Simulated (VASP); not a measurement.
# LiB16P16 (a cell with a defect) in VASP: further runs, part 2 of 3

VASP 6.6.1. The steps go on from the part before.

## 3. Single point, PBE

Contents of INCAR:

```
PREC = Accurate
ENCUT = 520
EDIFF = 1E-6
ISMEAR = 0
SIGMA = 0.02
LREAL = Auto
LASPH = T
NELM = 100
ALGO = Fast
ISIF = 2
LWAVE = F
LCHARG = F
GGA = PE
NBANDS = 88
```

Contents of KPOINTS:

```
Automatic mesh
0
Gamma
  2 2 2
  0.5 0.5 0.5
```

Contents of POSCAR:

```
LiB16P16
1.0
   -4.7996152734      2.7710591701     -5.3056159553
    4.7996152734     -2.7710591701     -5.3056159553
   -3.1997435155     -5.5421183402      5.3056159553
B P Li
16 16 1
Direct
    0.1674011735      0.8320275119      0.5017763822
    0.6656257977      0.3302519984      0.4982254930
    0.2918396011      0.4606606897      0.2515671245
    0.7912785271      0.9587423813      0.2500900677
    0.4165459942      0.0833624338      0.0000009672
    0.9166375559      0.5832649911      0.0000009207
    0.0402734325      0.2090945893      0.7484348639
    0.5411894838      0.7086533091      0.7499119608
    0.5779673783      0.9140899362      0.4955865853
    0.0823816634      0.4185043383      0.5044152809
    0.7073712503      0.5400997464      0.2502097844
    0.2178912632      0.0442880690      0.2580898919
    0.8293862015      0.1754863700      0.0000007442
    0.3343958228      0.6607292103      1.0000009985
    0.4571623872      0.2898909881      0.7497921714
    0.9598021417      0.7861992619      0.7419119549
    0.9786718009      0.6434255673      0.4969145336
    0.4817581664      0.1465120468      0.5030873869
    0.1072253718      0.2824425073      0.2594469951
    0.6033765353      0.7689779623      0.2494931653
    0.2389499126      0.8910044719      0.0000009444
    0.7262728712      0.3994337873      0.0000009817
    0.8477793091      0.0229964921      0.7405549172
    0.3538842880      0.5194858030      0.7505087672
    0.3955727573      0.7295230834      0.5007114096
    0.8948623575      0.2288127329      0.4992906593
    0.5194636864      0.3525351574      0.2502082680
    0.0223209224      0.8523255695      0.2533996795
    0.6432639696      0.9803660035      0.0000009595
    0.1443577132      0.4775355594      1.0000009263
    0.2692563786      0.1023279256      0.7497937369
    0.7689222112      0.5989268727      0.7466022715
    0.9601673917      0.9605738521      0.0000012043
```

Potentials or basis: VASP PAW PBE potentials, release 64 (B, P, Li_sv).

Command:

```sh
> cat potpaw_PBE.64/B/POTCAR potpaw_PBE.64/P/POTCAR potpaw_PBE.64/Li_sv/POTCAR > POTCAR
> mpirun -np 1 vasp_std > vasp.out
```

OUTCAR:

```text
PREC = Accurate
   ENCUT = 520
   EDIFF = 1E-6
   ISMEAR = 0
   LREAL = Auto
   LASPH = T
   NELM = 100
   ISIF = 2
   GGA = PE

 ion  position               nearest neighbor table
   1  0.167  0.832  0.502-  28 1.95  25 1.95  31 1.96  17 1.98
   2  0.666  0.330  0.498-  32 1.95  26 1.95  27 1.96  18 1.98
   3  0.292  0.461  0.252-  25 1.95  30 1.96  19 1.97  27 1.97
   4  0.791  0.959  0.250-  26 1.96  29 1.97  28 1.98  20 2.00
   5  0.417  0.083  0.000-  29 1.94  31 1.96  27 1.96  21 1.96
   6  0.917  0.583  0.000-  30 1.96  32 1.97  28 1.97  22 1.99
   7  0.040  0.209  0.748-  26 1.95  30 1.96  23 1.97  31 1.97
   8  0.541  0.709  0.750-  25 1.96  29 1.97  32 1.98  24 2.00
   9  0.578  0.914  0.496-  23 1.94  18 1.95  20 1.96  25 1.97
  10  0.082  0.419  0.504-  19 1.94  17 1.95  24 1.96  26 1.97
  11  0.707  0.540  0.250-  22 1.95  17 1.95  20 1.96  27 1.99
  12  0.218  0.044  0.258-  18 1.92  33 1.96  21 2.03  28 2.03  19 2.05
  13  0.829  0.175  0.000-  22 1.92  33 1.97  29 2.02  23 2.02  19 2.02
  14  0.334  0.661  0.000-  21 1.94  20 1.95  24 1.95  30 1.98
  15  0.457  0.290  0.750-  22 1.95  18 1.95  24 1.96  31 1.99
  16  0.960  0.786  0.742-  17 1.92  33 1.96  21 2.03  32 2.03  23 2.05
  17  0.979  0.643  0.497-  16 1.92  10 1.95  11 1.95   1 1.98
  18  0.482  0.147  0.503-  12 1.92   9 1.95  15 1.95   2 1.98
  19  0.107  0.282  0.259-  10 1.94   3 1.97  13 2.02  12 2.05  33 2.22
  20  0.603  0.769  0.249-  14 1.95   9 1.96  11 1.96   4 2.00
  21  0.239  0.891  0.000-  14 1.94   5 1.96  12 2.03  16 2.03  33 2.23
  22  0.726  0.399  0.000-  13 1.92  11 1.95  15 1.95   6 1.99
  23  0.848  0.023  0.741-   9 1.94   7 1.97  13 2.02  16 2.05  33 2.22
  24  0.354  0.519  0.751-  14 1.95  10 1.96  15 1.96   8 2.00
  25  0.396  0.730  0.501-   3 1.95   1 1.95   8 1.96   9 1.97
  26  0.895  0.229  0.499-   7 1.95   2 1.95   4 1.96  10 1.97
  27  0.519  0.353  0.250-   2 1.96   5 1.96   3 1.97  11 1.99
  28  0.022  0.852  0.253-   1 1.95   6 1.97   4 1.98  12 2.03  33 2.46
  29  0.643  0.980  0.000-   5 1.94   8 1.97   4 1.97  13 2.02  33 2.44
  30  0.144  0.478  0.000-   7 1.96   3 1.96   6 1.96  14 1.98
  31  0.269  0.102  0.750-   1 1.96   5 1.96   7 1.97  15 1.99
  32  0.769  0.599  0.747-   2 1.95   6 1.97   8 1.98  16 2.03  33 2.46
  33  0.960  0.961  0.000-  12 1.96  16 1.96  13 1.97  19 2.22  23 2.22  21 2.23  29 2.44  28 2.46
                            32 2.46

  LATTYP: Found a face centered orthorhombic cell.
 ALAT       =    10.6112319106
[... 208 lines left out ...]
 Gauss-broadening in eV      SIGMA  =   0.02
  energy-cutoff  :      520.00
  volume of cell :      376.35
 maximum number of plane-waves:     10130
 NGX is ok and might be reduce to    60
   NGX = 29   NGY = 29   NGZ = 31

 number of electron     131.0000002 magnetization

 Free energy of the ion-electron system (eV)
  ---------------------------------------------------
  ext. energy  EPLUGINS =         0.00000000
  ---------------------------------------------------
  free energy    TOTEN  =      -206.04287024 eV

  energy without entropy =     -206.04212522  energy(sigma->0) =     -206.04249773

 E-fermi :   9.2275     XC(G=0): -10.9612

 val. band max:        9.1990315519   @ k =  -0.2500  -0.2500   0.2500
 cond. band min:       9.2559462923   @ k =   0.2500   0.2500   0.2500
 fundamental gap:      0.0569147404
 Fermi energy:         9.2274889221

 k-point     1 :       0.2500    0.2500    0.2500
  band No.  band energies     occupation
      1     -38.6672      2.00000
      2      -6.9687      2.00000
      3      -6.9184      2.00000
      4      -6.7619      2.00000
      5      -6.6421      2.00000
      6      -4.9818      2.00000
[... 229 lines left out ...]
     76      11.0060      0.00000
     77      11.2578      0.00000
 [bands above 77 left out]

------------------------ aborting loop because EDIFF is reached ----------------------------------------

  FORCE on cell =-STRESS in cart. coord.  units (eV):
  Direction    XX          YY          ZZ          XY          YZ          ZX
  --------------------------------------------------------------------------------------
  -------------------------------------------------------------------------------------
  Total        8.7544077     11.0979762     -2.0881843      2.0295899     -0.0173692      0.0300844
  in kB       37.2692441     47.2462786     -8.8898135      8.6403653     -0.0739443      0.1280754
  external PRESSURE =      25.2085697 kB  Pullay stress =       0.0000000 kB

 VOLUME and BASIS-vectors are now :
 -----------------------------------------------------------------------------
  energy-cutoff  :      520.00
  volume of cell :      376.35
      direct lattice vectors                 reciprocal lattice vectors
    -4.799615273  2.771059170 -5.305615955    -0.117196893 -0.022554553 -0.094239765
     4.799615273 -2.771059170 -5.305615955     0.039065631 -0.112772763 -0.094239765
    -3.199743515 -5.542118340  5.305615955    -0.078131262 -0.135327316  0.000000000

 POSITION                                       TOTAL-FORCE (eV/Angst)
 -----------------------------------------------------------------------------------
      1.58439     -4.62262     -2.64035        -0.030642     -0.010864     -0.038169
     -3.20386     -1.83188     -2.64035        -0.005913      0.031969     -0.038169
      0.00533     -1.86203     -2.65776         0.004243      0.019205     -0.055248
      0.00354     -1.85008     -7.95806         0.000990     -0.005933     -0.026859
     -1.59916      0.92327     -2.65232         0.048123     -0.027784     -0.039900
     -1.60006      0.92379     -7.95790        -0.006192      0.003575     -0.033266
[... 25 lines left out ...]
     -3.20485     -3.66669     -3.29610        -0.002791      0.045849     -0.011336
      0.00195     -0.00113    -10.19071         0.004424     -0.002554      1.438667
 -----------------------------------------------------------------------------------
    total drift:                                0.015174      0.026530      0.006731

  FREE ENERGIE OF THE ION-ELECTRON SYSTEM (eV)
  ---------------------------------------------------
  free  energy   TOTEN  =      -206.0428702427 eV

  energy  without entropy=     -206.0421252156  energy(sigma->0) =     -206.04249773
```

stdout:

```text
POSCAR found type information on POSCAR B P Li
 POSCAR found :  3 types and      33 ions
 scaLAPACK will be used
 LDA part: xc-table for (Slater+PW92), standard interpolation
 POSCAR, INCAR and KPOINTS ok, starting setup
 FFT: planning ... GRIDC
 FFT: planning ... GRID_SOFT
 FFT: planning ... GRID
 WAVECAR not read
 entering main loop
```

It took 3.2 min on 1 thread of Intel Xeon 6975P-C (Granite Rapids), shared host; peak memory 0.52 GiB.

Results:

```
Free energy            : -206.0429 eV
Largest force          : 1.439 eV/Å
Band gap on the k mesh : none (metal or under the smearing width)
```

Forces on the atoms (eV/Å):
```
B   -0.031 -0.011 -0.038
B   -0.006  0.032 -0.038
B    0.004  0.019 -0.055
B    0.001 -0.006 -0.027
B    0.048 -0.028 -0.040
B   -0.006  0.004 -0.033
B   -0.015 -0.013 -0.055
B    0.006  0.002 -0.027
B   -0.073 -0.042 -0.063
B   -0.001  0.084 -0.063
B    0.009 -0.001 -0.049
B   -0.006  0.000 -0.085
B   -0.006  0.003 -0.075
B    0.078 -0.045 -0.075
B    0.006 -0.007 -0.049
B   -0.003  0.005 -0.085
P   -0.011  0.015 -0.034
P   -0.018  0.003 -0.034
P   -0.015  0.150 -0.050
P    0.021 -0.020 -0.026
P    0.134 -0.077 -0.048
P   -0.011  0.007 -0.035
P   -0.138 -0.062 -0.050
P    0.028 -0.008 -0.026
P   -0.016  0.007 -0.046
P   -0.013  0.010 -0.046
P    0.005 -0.004 -0.053
P   -0.041 -0.021 -0.011
P    0.052 -0.030  0.007
P    0.009 -0.005 -0.067
P    0.006 -0.003 -0.053
P   -0.003  0.046 -0.011
Li   0.004 -0.003  1.439
```

Caveat: the k mesh is coarse (spacing up to 0.49 Å⁻¹), so the values aren't converged; the cutoff is under 1.25 times the usual one of these potentials, so pressure, stress and relaxed cells hold a basis-set (Pulay) error.

(Continued in part 3 of 3.)
